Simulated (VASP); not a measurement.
# TiHgO3 (R-3c) in VASP: single point with r2SCAN

Aim: the single point of TiHgO3 with r2SCAN.

Everything below comes from runs of VASP 6.6.1. Logs are shortened: lines on timing, memory, paths and dates and some standing lists are left out, and cuts for length are marked.

### Step 1. The cell of the first run

The structure is trigonal, space group R-3c (No. 167). Conventional cell: a = 5.385 Å, b = 5.385 Å, c = 13.641 Å, α = 90.00°, β = 90.00°, γ = 120.00°. O (site symmetry 2) has 2 Ti at 1.98 Å and 1 Hg at 2.24 Å within 2.6 Å. Ti (site symmetry -3) has 6 O at 1.98 Å within 2.6 Å. Hg (site symmetry 32) has 9 O at 2.24 to 2.79 Å within 3.0 Å.

### Step 2. Single point, r2SCAN, collinear spin, zero start

POSCAR

```
TiHgO3
1.0
    2.6924940990      1.5545105225      4.5470930072
   -2.6924940990      1.5545105225      4.5470930072
    0.0000000000     -3.1090260561      4.5470912940
O Ti Hg
6 2 2
Direct
    0.6666197130      0.8333802870      0.2500000000
    0.2500000000      0.6666197130      0.8333802870
    0.8333802870      0.2500000000      0.6666197130
    0.7500000000      0.3333802870      0.1666197130
    0.3333802870      0.1666197130      0.7500000000
    0.1666197130      0.7500000000      0.3333802870
    0.0000000000      0.0000000000      0.0000000000
    0.5000000000      0.5000000000      0.5000000000
    0.2500000000      0.2500000000      0.2500000000
    0.7500000000      0.7500000000      0.7500000000
```

INCAR.step1

```
SYSTEM = TiHgO3
PREC = Accurate
ENCUT = 770
ISMEAR = 0
SIGMA = 0.0377
LREAL = .False.
LASPH = .True.
NELM = 200
ISPIN = 2
MAGMOM = 0 0 0 0 0 0 0 0 0 0
LMAXMIX = 4
NBANDS = 65
GGA = PE
ALGO = Normal
EDIFF = 1E-5
LWAVE = .True.
LCHARG = .False.
GGA_COMPAT = .False.
```

INCAR.step2

```
SYSTEM = TiHgO3
PREC = Accurate
ENCUT = 770
EDIFF = 1E-6
ISMEAR = 0
SIGMA = 0.0377
LREAL = .False.
LASPH = .True.
NELM = 200
ALGO = Normal
ISIF = 2
LWAVE = .False.
LCHARG = .False.
ISPIN = 2
MAGMOM = 0 0 0 0 0 0 0 0 0 0
LORBIT = 11
LMAXMIX = 4
METAGGA = R2SCAN
LMIXTAU = .True.
NBANDS = 65
ISTART = 1
GGA_COMPAT = .False.
```

KPOINTS

```
Automatic mesh
0
Gamma
  4 4 4
  0 0 0
```

Potentials or basis: VASP PAW PBE potentials, release 64 (O, Ti_sv, Hg_sv_GW).

Command:

```sh
> cat potpaw_PBE.64/O/POTCAR potpaw_PBE.64/Ti_sv/POTCAR potpaw_PBE.64/Hg_sv_GW/POTCAR > POTCAR
> cp INCAR.step1 INCAR
> mpirun -np 1 vasp_std > vasp.out
> cp INCAR.step2 INCAR
> mpirun -np 1 vasp_std > vasp.out
```

OUTCAR:

```text
SYSTEM = TiHgO3
   PREC = Accurate
   ENCUT = 770
   EDIFF = 1E-6
   ISMEAR = 0
   LREAL = .False.
   LASPH = .True.
   NELM = 200
   ISIF = 2
   ISPIN = 2
   LORBIT = 11
   METAGGA = R2SCAN
   ISTART = 1

 ion  position               nearest neighbor table
   1  0.667  0.833  0.250-   7 1.98   8 1.98   9 2.24
   2  0.250  0.667  0.833-   7 1.98   8 1.98   9 2.24
   3  0.833  0.250  0.667-   8 1.98   7 1.98   9 2.24
   4  0.750  0.333  0.167-   7 1.98   8 1.98  10 2.24
   5  0.333  0.167  0.750-   7 1.98   8 1.98  10 2.24
   6  0.167  0.750  0.333-   8 1.98   7 1.98  10 2.24
   7  0.000  0.000  0.000-   2 1.98   4 1.98   3 1.98   6 1.98   5 1.98   1 1.98
   8  0.500  0.500  0.500-   3 1.98   6 1.98   4 1.98   2 1.98   5 1.98   1 1.98
   9  0.250  0.250  0.250-   1 2.24   2 2.24   3 2.24
  10  0.750  0.750  0.750-   5 2.24   4 2.24   6 2.24

  LATTYP: Found a trigonal (rhomboedric) cell.
 ALAT       =     5.5083647532
 COS(alpha) =     0.5221472005

  Lattice vectors:

 A1 = (   2.6924940990,   1.5545105225,   4.5470930072)
 A2 = (  -2.6924940990,   1.5545105225,   4.5470930072)
 A3 = (   0.0000000000,  -3.1090260561,   4.5470912940)

Analysis of symmetry for initial positions (statically):
=====================================================================
 Subroutine PRICEL returns:
 Original cell was already a primitive cell.

 Routine SETGRP: Setting up the symmetry group for a
 trigonal (rhombohedral) supercell.

 Subroutine GETGRP returns: Found 12 space group operations
 (whereof  6 operations were pure point group operations)
 out of a pool of 12 trial point group operations.

The static configuration has the point symmetry S_6 .
 The point group associated with its full space group is D_3d.

Analysis of symmetry for dynamics (positions and initial velocities):
=====================================================================
 Subroutine PRICEL returns:
 Original cell was already a primitive cell.

 Routine SETGRP: Setting up the symmetry group for a
 trigonal (rhombohedral) supercell.

 Subroutine GETGRP returns: Found 12 space group operations
 (whereof  6 operations were pure point group operations)
 out of a pool of 12 trial point group operations.

The dynamic configuration has the point symmetry S_6 .
 The point group associated with its full space group is D_3d.

Analysis of structural, dynamic, and magnetic symmetry:
=====================================================================
 Subroutine PRICEL returns:
 Original cell was already a primitive cell.

 Routine SETGRP: Setting up the symmetry group for a
 trigonal (rhombohedral) supercell.

 Subroutine GETGRP returns: Found 12 space group operations
 (whereof  6 operations were pure point group operations)
 out of a pool of 12 trial point group operations.

The overall configuration has the point symmetry S_6 .
 The point group associated with its full space group is D_3d.

 Subroutine INISYM returns: Found 12 space group operations
 (whereof  6 operations are pure point group operations),
 and found     1 'primitive' translations

----------------------------------------------------------------------------------------

                                     Primitive cell

  volume of cell :     114.1915

  direct lattice vectors                    reciprocal lattice vectors
     2.692494099  1.554510522  4.547093007     0.185701428  0.107214743  0.073306958
    -2.692494099  1.554510522  4.547093007    -0.185701428  0.107214743  0.073306958
     0.000000000 -3.109026056  4.547091294     0.000000000 -0.214429566  0.073306839

  length of vectors
     5.508364753  5.508364753  5.508364753     0.226614059  0.226614059  0.226614059

  position of ions in fractional coordinates (direct lattice)
[... 72 lines left out ...]
   NGXF,Y,Z  is equivalent  to a cutoff of  30.18, 30.18, 30.18 a.u.
 SYSTEM =  TiHgO3
   PREC   = accura    normal or accurate (medium, high low for compatibility)
   ISTART =      1    job   : 0-new  1-cont  2-samecut
   ICHARG =      0    charge: 1-file 2-atom 10-const
   ISPIN  =      2    spin polarized calculation?
   LNONCOLLINEAR =      F non collinear calculations
   LSORBIT =      F    spin-orbit coupling
   LASPH  =      T    aspherical Exc in radial PAW
   ENCUT  =  770.0 eV  56.59 Ry    7.52 a.u.  12.46 12.46 12.46*2*pi/ulx,y,z
   NELM   =    200;   NELMIN=  2; NELMDL=  0     # of ELM steps
   EDIFF  = 0.1E-05   stopping-criterion for ELM
   LREAL  =      F    real-space projection
   EDIFFG = 0.1E-04   stopping-criterion for IOM
   NSW    =      0    number of steps for IOM
   IBRION =     -1    ionic relax: 0-MD 1-quasi-New 2-CG
   NFREE  =      0    steps in history (QN), initial steepest desc. (CG)
   ISIF   =      2    stress and relaxation
   ISYM   =      2    0-nonsym 1-usesym 2-fastsym
   POTIM  = 0.5000    time-step for ionic-motion
   TEBEG  =    0.0;   TEEND  =   0.0 temperature during run
   PSTRESS=    0.0 pullay stress
   NELECT =     100.0000    total number of electrons
   NUPDOWN=      -1.0000    fix difference up-down
   EMIN   =  10.00;   EMAX   =-10.00  energy-range for DOS
   EFERMI =   0.00;   METHOD = LEGACY
   ISMEAR =     0;   SIGMA  =   0.04  broadening in eV -4-tet -1-fermi 0-gaus
   EFERMI_NEDOS =   21; number of points for ismear=-14 and -15
   IALGO  =     38    algorithm
   IMIX   =      4    mixing-type and parameters
     AMIX     =   0.40;   BMIX     =  1.00
     AMIX_MAG =   1.60;   BMIX_MAG =  1.00
  volume/ion in A,a.u.               =      11.42        77.06
  Fermi-wavevector in a.u.,A,eV,Ry     =   1.566259  2.959800 33.377358  2.453167
  Thomas-Fermi vector in A             =   2.668613
   LORBIT       =     11    0 simple, 1 ext, 2 COOP (PROOUT), +10 PAW based schemes
   METAGGA = R2SCAN    functional components
   LHFCALC =     F    Hartree Fock is set to
   AEXX    =    0.0000 exact exchange contribution
   IVDW    =     0    specifies the selected vdW correction
   LEPSILON=     F    determine dielectric tensor
   LRPA    =     F    only Hartree local field effects (RPA)
 spin polarized calculation
 Gauss-broadening in eV      SIGMA  =   0.04
  energy-cutoff  :      770.00
  volume of cell :      114.19
 maximum number of plane-waves:      5589
 NGX is ok and might be reduce to    50
   NGX = 25   NGY = 25   NGZ = 25

 number of electron      99.9999995 magnetization      -0.0000000

 number of electron      99.9999995 magnetization       0.0000000

 Free energy of the ion-electron system (eV)
  ---------------------------------------------------
  ext. energy  EPLUGINS =         0.00000000
  ---------------------------------------------------
  free energy    TOTEN  =      -181.39298499 eV

  energy without entropy =     -181.39298499  energy(sigma->0) =     -181.39298499

 E-fermi :   5.1350     XC(G=0): -12.6940

 val. band max:        4.9385939553   @ k =   0.0000   0.0000   0.0000
 cond. band min:       6.7600126315   @ k =   0.0000   0.0000   0.0000
 fundamental gap:      1.8214186761
 Fermi energy:         5.1349892289

 spin component 1

 k-point     1 :       0.0000    0.0000    0.0000
  band No.  band energies     occupation
      1    -110.1564      1.00000
      2    -110.1563      1.00000
      3     -57.9842      1.00000
      4     -57.9842      1.00000
      5     -57.9830      1.00000
      6     -57.9830      1.00000
[... 834 lines left out ...]
     61      11.0991      0.00000
     62      11.0991      0.00000
 Fermi energy:         5.1349892289

 spin component 2

 k-point     1 :       0.0000    0.0000    0.0000
  band No.  band energies     occupation
      1    -110.1564      1.00000
      2    -110.1563      1.00000
      3     -57.9842      1.00000
      4     -57.9842      1.00000
      5     -57.9830      1.00000
      6     -57.9830      1.00000
[... 834 lines left out ...]
     61      11.0991      0.00000
     62      11.0991      0.00000
 [bands above 62 left out]

------------------------ aborting loop because EDIFF is reached ----------------------------------------

  FORCE on cell =-STRESS in cart. coord.  units (eV):
  Direction    XX          YY          ZZ          XY          YZ          ZX
  --------------------------------------------------------------------------------------
  -------------------------------------------------------------------------------------
  Total        0.3680712      0.3680712      0.3628695      0.0000000      0.0000000      0.0000000
  in kB        5.1642645      5.1642645      5.0912812      0.0000000      0.0000000      0.0000000
  external PRESSURE =       5.1399367 kB  Pullay stress =       0.0000000 kB

 VOLUME and BASIS-vectors are now :
 -----------------------------------------------------------------------------
  energy-cutoff  :      770.00
  volume of cell :      114.19
      direct lattice vectors                 reciprocal lattice vectors
     2.692494099  1.554510522  4.547093007     0.185701428  0.107214743  0.073306958
    -2.692494099  1.554510522  4.547093007    -0.185701428  0.107214743  0.073306958
     0.000000000 -3.109026056  4.547091294     0.000000000 -0.214429566  0.073306839

 POSITION                                       TOTAL-FORCE (eV/Angst)
 -----------------------------------------------------------------------------------
     -0.44900      1.55451      7.95741        -0.035354     -0.000000      0.000000
     -1.12175     -1.16611      7.95741         0.017677     -0.030617     -0.000000
      1.57075     -0.38841      7.95741         0.017677      0.030617      0.000000
      1.12175      1.16610      5.68387        -0.017677      0.030617      0.000000
      0.44900     -1.55451      5.68386         0.035354     -0.000000      0.000000
     -1.57075      0.38841      5.68387        -0.017677     -0.030617     -0.000000
      0.00000      0.00000      0.00000         0.000000     -0.000000     -0.000000
      0.00000     -0.00000      6.82064         0.000000     -0.000000     -0.000000
      0.00000     -0.00000      3.41032         0.000000     -0.000000     -0.000000
      0.00000     -0.00000     10.23096         0.000000     -0.000000     -0.000000
 -----------------------------------------------------------------------------------
    total drift:                                0.000000      0.000000     -0.000000

  FREE ENERGIE OF THE ION-ELECTRON SYSTEM (eV)
  ---------------------------------------------------
  free  energy   TOTEN  =      -181.3929849904 eV

  energy  without entropy=     -181.3929849904  energy(sigma->0) =     -181.39298499

 total charge

# of ion       s       p       d       f       tot
--------------------------------------------------
    1        1.573   3.472   0.000   0.000   5.045
    2        1.573   3.472   0.000   0.000   5.045
    3        1.573   3.472   0.000   0.000   5.045
    4        1.573   3.472   0.000   0.000   5.045
    5        1.573   3.472   0.000   0.000   5.045
    6        1.573   3.472   0.000   0.000   5.045
    7        2.214   6.286   1.617   0.000  10.117
    8        2.214   6.286   1.617   0.000  10.117
    9        2.321   6.283   9.075   0.025  17.705
   10        2.321   6.283   9.075   0.025  17.705
--------------------------------------------------
tot         18.509  45.972  21.384   0.050  85.915

 magnetization (x)

# of ion       s       p       d       f       tot
--------------------------------------------------
    1        0.000   0.000   0.000   0.000   0.000
    2        0.000   0.000   0.000   0.000   0.000
    3        0.000   0.000   0.000   0.000   0.000
    4        0.000   0.000   0.000   0.000   0.000
    5        0.000   0.000   0.000   0.000   0.000
    6        0.000   0.000   0.000   0.000   0.000
    7       -0.000  -0.000  -0.000   0.000  -0.000
    8       -0.000  -0.000  -0.000   0.000  -0.000
    9       -0.000  -0.000   0.000  -0.000  -0.000
   10       -0.000  -0.000   0.000  -0.000  -0.000
--------------------------------------------------
tot         -0.000   0.000   0.000  -0.000   0.000
```

It took 38 min on 1 thread of Intel Xeon Platinum 8488C (Sapphire Rapids), shared host; peak memory 0.66 GiB.

Results:

- Free energy: -181.3930 eV
- Pressure: 0.5 GPa
- Largest force: 0.035 eV/Å
- Band gap on the k mesh: 1.82 eV
- Net moment: 0.00 μB per cell
- Valence electrons inside the program's atomic spheres: O 5.04; Ti 10.12; Hg 17.70

Forces on the atoms (eV/Å):
```
O   -0.035  0.000  0.000
O    0.018 -0.031  0.000
O    0.018  0.031  0.000
O   -0.018  0.031  0.000
O    0.035  0.000  0.000
O   -0.018 -0.031  0.000
Ti   0.000  0.000  0.000
Ti   0.000  0.000  0.000
Hg   0.000  0.000  0.000
Hg   0.000  0.000  0.000
```

Caveat: the PAW data sets were made with another functional, which shifts forces and pressure a little; spin-orbit coupling is left out, which moves the levels of the heavy elements.
